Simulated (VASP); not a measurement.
A run of VASP 6.6.1:

The input INCAR:

```
SYSTEM = Ga2CoS4
ALGO     = Normal         ! electronic algorithm
EDIFF    = 1E-7           ! SCF threshold, eV
ENCUT    = 520            ! plane-wave cutoff, eV
GGA      = PS             ! functional
ISIF     = 2              ! what is computed and relaxed
ISMEAR   = 0              ! smearing method
ISPIN    = 2              ! spin polarisation
LASPH    = .TRUE.         ! aspherical terms in the spheres
LCHARG   = .TRUE.         ! write CHGCAR
LELF     = .TRUE.         ! ELF
LMAXMIX  = 4              ! l up to which the mixer works
LORBIT   = 11             ! projections on sites
LREAL    = .FALSE.        ! projectors in reciprocal space
LVHAR    = .TRUE.       
LWAVE    = .FALSE.        ! write WAVECAR
MAGMOM   = 0 0 2 0 0 0 0  ! initial moments
NELM     = 150            ! most SCF steps
PREC     = Accurate       ! precision mode
SIGMA    = 0.02           ! smearing width, eV
```

The input KPOINTS:

```
k-points
0
G
  7 7 7
  0 0 0
```

POSCAR

```
Ga2CoS4
6.4527
   -0.410059974894      0.410059974894      0.814675252220
    0.410059974894     -0.410059974894      0.814675252220
    0.410059974894      0.410059974894     -0.814675252220
Ga Co S
2 1 4
Direct
    0.2500000000      0.7500000000      0.5000000000
    0.5000000000      0.5000000000      0.0000000000
    0.0000000000      0.0000000000      0.0000000000
    0.6328080000      0.1251310000      0.0114710000
    0.3786630000      0.3671920000      0.4923230000
    0.8748690000      0.8863400000      0.5076770000
    0.1136600000      0.6213370000      0.9885290000
```

Potentials or basis: VASP PAW PBE potentials, release 64 (Ga_d, Co, S).

Launch:

```bash
$ cat potpaw_PBE.64/Ga_d/POTCAR potpaw_PBE.64/Co/POTCAR potpaw_PBE.64/S/POTCAR > POTCAR
$ mpirun -np 1 vasp_std > vasp.out
```

Hardware: 1 thread of Intel(R) Xeon(R) 6975P-C (Granite Rapids), with other jobs on the host.

How long does it take, and how much memory?

Run time: 9.7 min on 1 thread of Intel(R) Xeon(R) 6975P-C (Granite Rapids) (shared host), peak memory 0.67 GiB. Counts: scf iterations 18, k points 52.
